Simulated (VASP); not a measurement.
# AlAs: input slips in a phonon run and what they do, part 2 of 3

Some phonon runs on AlAs get a fault in the input on purpose. Which of them show, and how? The starting structure is a measured crystal structure from the Crystallography Open Database.

VASP 6.6.1.

Results so far: reference T2 359.0 cm⁻¹.

### 3. Modes with finite displacements, else as the reference

Level of this step: LDA; plane waves and PAW (As, Al) (VASP).

Against step 2 the input has IBRION = 6, NFREE = 2, POTIM = 0.015 and no LEPSILON (also changed: NSW).

Input file INCAR:

```
SYSTEM = AlAs
PREC = Accurate
ENCUT = 450
EDIFF = 1E-08
NELM = 100
ISMEAR = 0
SIGMA = 0.03
LREAL = .FALSE.
ALGO = Normal
GGA = CA
NBANDS = 10
LORBIT = 11
LWAVE = .FALSE.
LCHARG = .FALSE.
KPAR = 2
IBRION = 6
NFREE = 2
POTIM = 0.015
NSW = 1
ISIF = 2
```

Input file POSCAR:

```
AlAs
1.0
    0.0000000000      2.8188019897      2.8188019897
    2.8188019897      0.0000000000      2.8188019897
    2.8188019897      2.8188019897      0.0000000000
As Al
1 1
Direct
    0.7500000000      0.7500000000      0.7500000000
    0.0000000000      0.0000000000      0.0000000000
```

Input file KPOINTS:

```
Automatic mesh
0
Gamma
10 10 10
0 0 0
```

The projector-augmented-wave data sets are As and Al (LDA family, release 64).

On the command line:

```bash
mpirun -np 2 vasp_std
```

The log of the run:

```text
[... set-up lines as in an earlier step ...]
 entering main loop
       N       E                     dE             d eps       ncg     rms          rms(c)
[... 13 cycles as in an earlier step ...]
   1 F= -.10515687E+02 E0= -.10515687E+02  d E =-.522969E-15
[...]
2 F= -.10514631E+02 E0= -.10514631E+02  d E =-.205746E-23
[...]
3 F= -.10514631E+02 E0= -.10514631E+02  d E =-.393544E-23
[...]
4 F= -.10514630E+02 E0= -.10514630E+02  d E =-.409175E-23
[...]
5 F= -.10514630E+02 E0= -.10514630E+02  d E =-.210922E-23
 Finite differences progress:
  Degree of freedom:   2/  2
  Displacement:        2/  2
  Total:               4/  4
```

It took 53 s on 2 MPI ranks of Intel Xeon Platinum 8259CL at 2.50GHz (Skylake/Cascade Lake), shared host; peak memory 0.44 GiB; 1.7 min of CPU time.

From OUTCAR (step 3):

```text
  Total       -0.0004734      0.0023335      0.0023335      0.0000000      0.1214468      0.0000000
  in kB       -0.0169307      0.0834638      0.0834638      0.0000000      4.3438330      0.0000000
  external PRESSURE =       0.0499990 kB  Pullay stress =       0.0000000 kB

 POSITION                                       TOTAL-FORCE (eV/Angst)
 -----------------------------------------------------------------------------------
      4.22820      4.22820      4.22820        -0.140894      0.000000      0.000000
     -0.01500      0.00000      0.00000         0.140894      0.000000      0.000000
 -----------------------------------------------------------------------------------
    total drift:                                0.000036     -0.000000     -0.000000

  FREE ENERGIE OF THE ION-ELECTRON SYSTEM (eV)
  ---------------------------------------------------
  free  energy   TOTEN  =       -10.5146300703 eV

  energy  without entropy=      -10.5146300703  energy(sigma->0) =      -10.51463007

[... 2 parts as in an earlier step ...]

[... 1 further part left out ...]
[key lines of the parts left out:]
E-fermi :   4.1270
```

The last energy, forces and stress in OUTCAR belong to the last displaced cell, not to that of POSCAR.

With finite displacements, else as the reference the mode is T2 358.9 cm⁻¹, -0.1 cm⁻¹ from the reference.

### 4. Modes with one-sided displacements

A slip made on purpose: one-sided displacements. Against step 2 the input has IBRION = 6, NFREE = 1, POTIM = 0.015 and no LEPSILON (also changed: NELM and NSW).

INCAR: that of step 3 with these lines changed.

```diff
@@ -4,3 +4,3 @@
 EDIFF = 1E-08
-NELM = 100
+NELM = 60
 ISMEAR = 0
@@ -16,3 +16,3 @@
 IBRION = 6
-NFREE = 2
+NFREE = 1
 POTIM = 0.015
```

POSCAR is that of step 3.

KPOINTS is that of step 3.

On the command line:

```bash
mpirun -np 2 vasp_std
```

The log of the run:

```text
[... set-up lines as in an earlier step ...]
 entering main loop
       N       E                     dE             d eps       ncg     rms          rms(c)
[... 13 cycles as in an earlier step ...]
   1 F= -.10515687E+02 E0= -.10515687E+02  d E =-.522969E-15
 Found     2 degrees of freedom:
 Finite differences POTIM= 0.01500 DOF=   2
[...]
N       E                     dE             d eps       ncg     rms          rms(c)
[... 6 cycles as in an earlier step ...]
   2 F= -.10514631E+02 E0= -.10514631E+02  d E =-.205746E-23
 Finite differences progress:
  Degree of freedom:   1/  2
  Displacement:        1/  1
  Total:               1/  2
[...]
N       E                     dE             d eps       ncg     rms          rms(c)
DAV:   1    -0.105142281991E+02    0.40238E-03   -0.14263E-01  3454   0.209E+00    0.789E-02
DAV:   2    -0.105146646978E+02   -0.43650E-03   -0.52520E-03  3990   0.452E-01    0.426E-02
DAV:   3    -0.105146300484E+02    0.34649E-04   -0.10630E-04  3930   0.654E-02    0.108E-02
DAV:   4    -0.105146302817E+02   -0.23333E-06   -0.95658E-06  4058   0.199E-02    0.508E-03
DAV:   5    -0.105146300583E+02    0.22342E-06   -0.88591E-07  3878   0.553E-03    0.766E-04
DAV:   6    -0.105146300685E+02   -0.10174E-07   -0.11057E-07  3876   0.197E-03    0.491E-04
DAV:   7    -0.105146300690E+02   -0.54962E-09   -0.30236E-09  1974   0.335E-04
   3 F= -.10514630E+02 E0= -.10514630E+02  d E =-.397673E-23
 Finite differences progress:
  Degree of freedom:   2/  2
  Displacement:        1/  1
  Total:               2/  2
```

Run time: 41 s. Hardware: 2 MPI ranks; peak memory 0.43 GiB; 79 s of CPU time.

From OUTCAR (step 4):

```text
  Total       -0.0004871      0.0023243      0.0023243      0.0000000     -0.1216901      0.0000000
  in kB       -0.0174235      0.0831339      0.0831339      0.0000000     -4.3525330      0.0000000
  external PRESSURE =       0.0496148 kB  Pullay stress =       0.0000000 kB

 POSITION                                       TOTAL-FORCE (eV/Angst)
 -----------------------------------------------------------------------------------
      4.22820      4.22820      4.22820         0.140942      0.000000      0.000000
      0.01500      0.00000      0.00000        -0.140942     -0.000000     -0.000000
 -----------------------------------------------------------------------------------
    total drift:                                0.000005     -0.000000     -0.000000

  FREE ENERGIE OF THE ION-ELECTRON SYSTEM (eV)
  ---------------------------------------------------
  free  energy   TOTEN  =       -10.5146300690 eV

  energy  without entropy=      -10.5146300690  energy(sigma->0) =      -10.51463007

[... 2 parts as in an earlier step ...]

[... 1 further part left out ...]
[key lines of the parts left out:]
E-fermi :   4.1255
```

With one-sided displacements the mode is T2 358.9 cm⁻¹, as with finite displacements, else as the reference.

### 5. Modes with a structure that was not relaxed

A slip made on purpose: a structure that was not relaxed. Against step 2 the input has another starting structure (also changed: NELM).

INCAR: that of step 4 with these lines changed.

```diff
@@ -15,6 +15,4 @@
 KPAR = 2
-IBRION = 6
-NFREE = 1
-POTIM = 0.015
-NSW = 1
+IBRION = 8
+LEPSILON = .TRUE.
 ISIF = 2
```

Input file POSCAR:

```
AlAs
1.0
    0.0000000000      2.8304000000      2.8304000000
    2.8304000000      0.0000000000      2.8304000000
    2.8304000000      2.8304000000      0.0000000000
As Al
1 1
Direct
    0.7500000000      0.7500000000      0.7500000000
    0.0000000000      0.0000000000      0.0000000000
```

KPOINTS is that of step 4.

On the command line:

```bash
mpirun -np 2 vasp_std
```

The log of the run:

```text
[... set-up lines as in an earlier step ...]
 entering main loop
       N       E                     dE             d eps       ncg     rms          rms(c)
DAV:   1     0.117252197217E+02    0.11725E+02   -0.28768E+03   964   0.534E+02
DAV:   2    -0.100314073364E+02   -0.21757E+02   -0.20828E+02  1226   0.875E+01
DAV:   3    -0.108242145284E+02   -0.79281E+00   -0.79182E+00  1176   0.174E+01
DAV:   4    -0.108293570269E+02   -0.51425E-02   -0.51421E-02  1104   0.165E+00
[...]
DAV:  11    -0.105141346738E+02   -0.12277E-05   -0.25884E-06  1120   0.949E-03    0.594E-03
DAV:  12    -0.105141343383E+02    0.33547E-06   -0.15071E-06  1018   0.499E-03    0.128E-03
DAV:  13    -0.105141343419E+02   -0.35943E-08   -0.40883E-08  1112   0.135E-03
   1 F= -.10514134E+02 E0= -.10514134E+02  d E =-.533108E-15
 Linear response reoptimize wavefunctions to high precision
DAV:   1    -0.105141343400E+02    0.19244E-08   -0.55734E-09  1028   0.339E-04
DAV:   2    -0.105141343400E+02    0.15802E-10   -0.10098E-10   526   0.735E-05
 Linear response G [H, r] |phi>, progress :
  Direction:   1
[...]
force on displaced ion       1 direction 1 :  -9.133   0.000   0.000
 Born effective charge ion    1 direction 1 :  -2.156   0.000   0.000
 Linear response progress:
  Degree of freedom:   2/  2
       N       E                     dE             d eps       ncg     rms          rms(c)
RMM:   1    -0.698620918269E-02   -0.69862E-02    0.11265E-03  7944   0.537E-01
RMM:   2    -0.591236814538E-02    0.10738E-02   -0.57928E-04  5324   0.133E-01    0.488E-02
RMM:   3    -0.583904937882E-02    0.73319E-04   -0.39544E-06  5641   0.242E-02    0.297E-02
RMM:   4    -0.580332159403E-02    0.35728E-04   -0.15718E-05  5552   0.199E-02    0.209E-03
RMM:   5    -0.579553200875E-02    0.77896E-05   -0.57527E-07  5801   0.279E-03    0.681E-04
RMM:   6    -0.579279513072E-02    0.27369E-05   -0.23591E-07  5785   0.836E-04    0.223E-04
RMM:   7    -0.579240426039E-02    0.39087E-06   -0.30391E-07  5828   0.215E-04    0.402E-05
RMM:   8    -0.579236958849E-02    0.34672E-07   -0.15378E-08  5898   0.362E-05    0.169E-05
RMM:   9    -0.579237662351E-02   -0.70350E-08    0.23667E-09  5987   0.162E-05    0.249E-06
 first order change of Fermi-energy   0.64722E-02
 force on displaced ion       2 direction 1 :  -9.134  -0.000  -0.000
 Born effective charge ion    2 direction 1 :   2.131   0.000   0.000
 Born effective charges drift removed
 Linear response finished
```

It took 3.3 min on 2 MPI ranks; peak memory 0.56 GiB; 6.6 min of CPU time.

Parts of OUTCAR (step 5):

```text
  Total       -0.2578815     -0.2578815     -0.2578815      0.0000000      0.0000000     -0.0000000
  in kB       -9.1108161     -9.1108161     -9.1108161      0.0000000      0.0000000     -0.0000000
  external PRESSURE =      -9.1108161 kB  Pullay stress =       0.0000000 kB

 POSITION                                       TOTAL-FORCE (eV/Angst)
 -----------------------------------------------------------------------------------
      4.24560      4.24560      4.24560        -0.000000     -0.000000     -0.000000
      0.00000      0.00000      0.00000         0.000000      0.000000      0.000000
 -----------------------------------------------------------------------------------
    total drift:                               -0.000000     -0.000000     -0.000000

 MACROSCOPIC STATIC DIELECTRIC TENSOR (including local field effects in DFT)
 ------------------------------------------------------
           9.720024    -0.000000    -0.000000
          -0.000000     9.720024    -0.000000
           0.000000     0.000000     9.720024
 ------------------------------------------------------

 MACROSCOPIC STATIC DIELECTRIC TENSOR IONIC CONTRIBUTION
 ------------------------------------------------------
           2.010734    -0.000000    -0.000000
          -0.000000     2.010734    -0.000000
          -0.000000    -0.000000     2.010734
 ------------------------------------------------------

[... 1 part as in an earlier step ...]

[... 1 further part left out ...]
```

With a structure that was not relaxed the mode is T2 353.8 cm⁻¹, -5.2 cm⁻¹ from the reference.

### 6. Modes with a cutoff far too low

A slip made on purpose: a cutoff far too low. Against step 2 the input has ENCUT = 130 (also changed: NELM).

INCAR: that of step 5 with these lines changed.

```diff
@@ -2,3 +2,3 @@
 PREC = Accurate
-ENCUT = 450
+ENCUT = 130
 EDIFF = 1E-08
```

Input file POSCAR:

```
AlAs
1.0
    0.0000000000      2.8188019897      2.8188019897
    2.8188019897      0.0000000000      2.8188019897
    2.8188019897      2.8188019897      0.0000000000
As Al
1 1
Direct
    0.7500000000      0.7500000000      0.7500000000
    0.0000000000      0.0000000000      0.0000000000
```

KPOINTS is that of step 5.

On the command line:

```bash
mpirun -np 2 vasp_std
```

The log of the run:

```text
[... set-up lines as in an earlier step ...]
 entering main loop
       N       E                     dE             d eps       ncg     rms          rms(c)
DAV:   1    -0.151930868822E+01   -0.15193E+01   -0.15681E+03  1020   0.205E+02
DAV:   2    -0.105974340529E+02   -0.90781E+01   -0.89270E+01  1216   0.503E+01
DAV:   3    -0.107811639971E+02   -0.18373E+00   -0.18360E+00  1138   0.711E+00
DAV:   4    -0.107815817717E+02   -0.41777E-03   -0.41777E-03  1090   0.397E-01
[...]
DAV:  12    -0.104702591353E+02    0.10432E-06   -0.10066E-06  1018   0.401E-03    0.189E-03
DAV:  13    -0.104702591227E+02    0.12630E-07   -0.27123E-08  1040   0.965E-04    0.115E-03
DAV:  14    -0.104702591215E+02    0.11642E-08   -0.11825E-08   526   0.440E-04
   1 F= -.10470259E+02 E0= -.10470259E+02  d E =-.315781E-20
 Linear response reoptimize wavefunctions to high precision
DAV:   1    -0.104702591213E+02    0.24750E-09   -0.11949E-09   706   0.193E-04
DAV:   2    -0.104702591213E+02    0.30695E-11   -0.68542E-11   512   0.440E-05
 Linear response G [H, r] |phi>, progress :
  Direction:   1
[...]
first order change of Fermi-energy  -0.12275E-01
 force on displaced ion       1 direction 1 :  -9.752  -0.000  -0.000
 Born effective charge ion    1 direction 1 :  -2.102   0.000   0.000
 Linear response progress:
  Degree of freedom:   2/  2
       N       E                     dE             d eps       ncg     rms          rms(c)
RMM:   1    -0.595987482768E-02   -0.59599E-02    0.79062E-03  8240   0.454E-01
RMM:   2    -0.546730623728E-02    0.49257E-03   -0.42861E-04  5412   0.106E-01    0.488E-02
RMM:   3    -0.541170964795E-02    0.55597E-04   -0.35286E-05  5647   0.138E-02    0.290E-02
RMM:   4    -0.538353372314E-02    0.28176E-04   -0.47110E-05  5588   0.179E-02    0.196E-03
RMM:   5    -0.537321854116E-02    0.10315E-04   -0.32624E-06  5722   0.245E-03    0.474E-04
RMM:   6    -0.537152840170E-02    0.16901E-05   -0.30911E-07  5785   0.504E-04    0.180E-04
RMM:   7    -0.537125922917E-02    0.26917E-06   -0.37786E-07  5824   0.170E-04    0.291E-05
RMM:   8    -0.537125717306E-02    0.20561E-08    0.29519E-08  5939   0.273E-05    0.736E-06
 first order change of Fermi-energy   0.12573E-01
 force on displaced ion       2 direction 1 :  -9.768   0.000   0.000
 Born effective charge ion    2 direction 1 :   2.100   0.000   0.000
 Born effective charges drift removed
 Linear response finished
```

The job ended after 19 s (2 MPI ranks; peak memory 0.27 GiB).

Parts of OUTCAR (step 6):

```text
  Total       -0.4810996     -0.4810996     -0.4810996     -0.0000000      0.0000000      0.0000000
  in kB      -17.2076634    -17.2076634    -17.2076634     -0.0000000      0.0000000      0.0000000
  external PRESSURE =     -17.2076634 kB  Pullay stress =       0.0000000 kB

 POSITION                                       TOTAL-FORCE (eV/Angst)
 -----------------------------------------------------------------------------------
      4.22820      4.22820      4.22820         0.000000      0.000000      0.000000
      0.00000      0.00000      0.00000        -0.000000     -0.000000     -0.000000
 -----------------------------------------------------------------------------------
    total drift:                               -0.000002     -0.000002     -0.000001

 MACROSCOPIC STATIC DIELECTRIC TENSOR (including local field effects in DFT)
 ------------------------------------------------------
           9.746968     0.000000    -0.000000
           0.000000     9.746968    -0.000000
          -0.000000    -0.000000     9.746968
 ------------------------------------------------------

 MACROSCOPIC STATIC DIELECTRIC TENSOR IONIC CONTRIBUTION
 ------------------------------------------------------
           1.830454    -0.000000    -0.000000
          -0.000000     1.830454    -0.000000
          -0.000000    -0.000000     1.830454
 ------------------------------------------------------

[... 1 part as in an earlier step ...]

[... 1 further part left out ...]
```

With a cutoff far too low the mode is T2 365.9 cm⁻¹, +6.9 cm⁻¹ from the reference.

(Continued in part 3 of 3.)

[Lines on the potential files, build, host, timing and source positions are cut from VASP's logs without a mark.]

[Logs are printed without paths, hosts, clocks, repeated set-up lines and the standing remarks that a program may print on its own settings, such as how far it seeks lower states.]

[Hosts, paths, dates, database ids (printed as entryN), source tags and the programs' standing remarks are cut or masked in the printed files.]
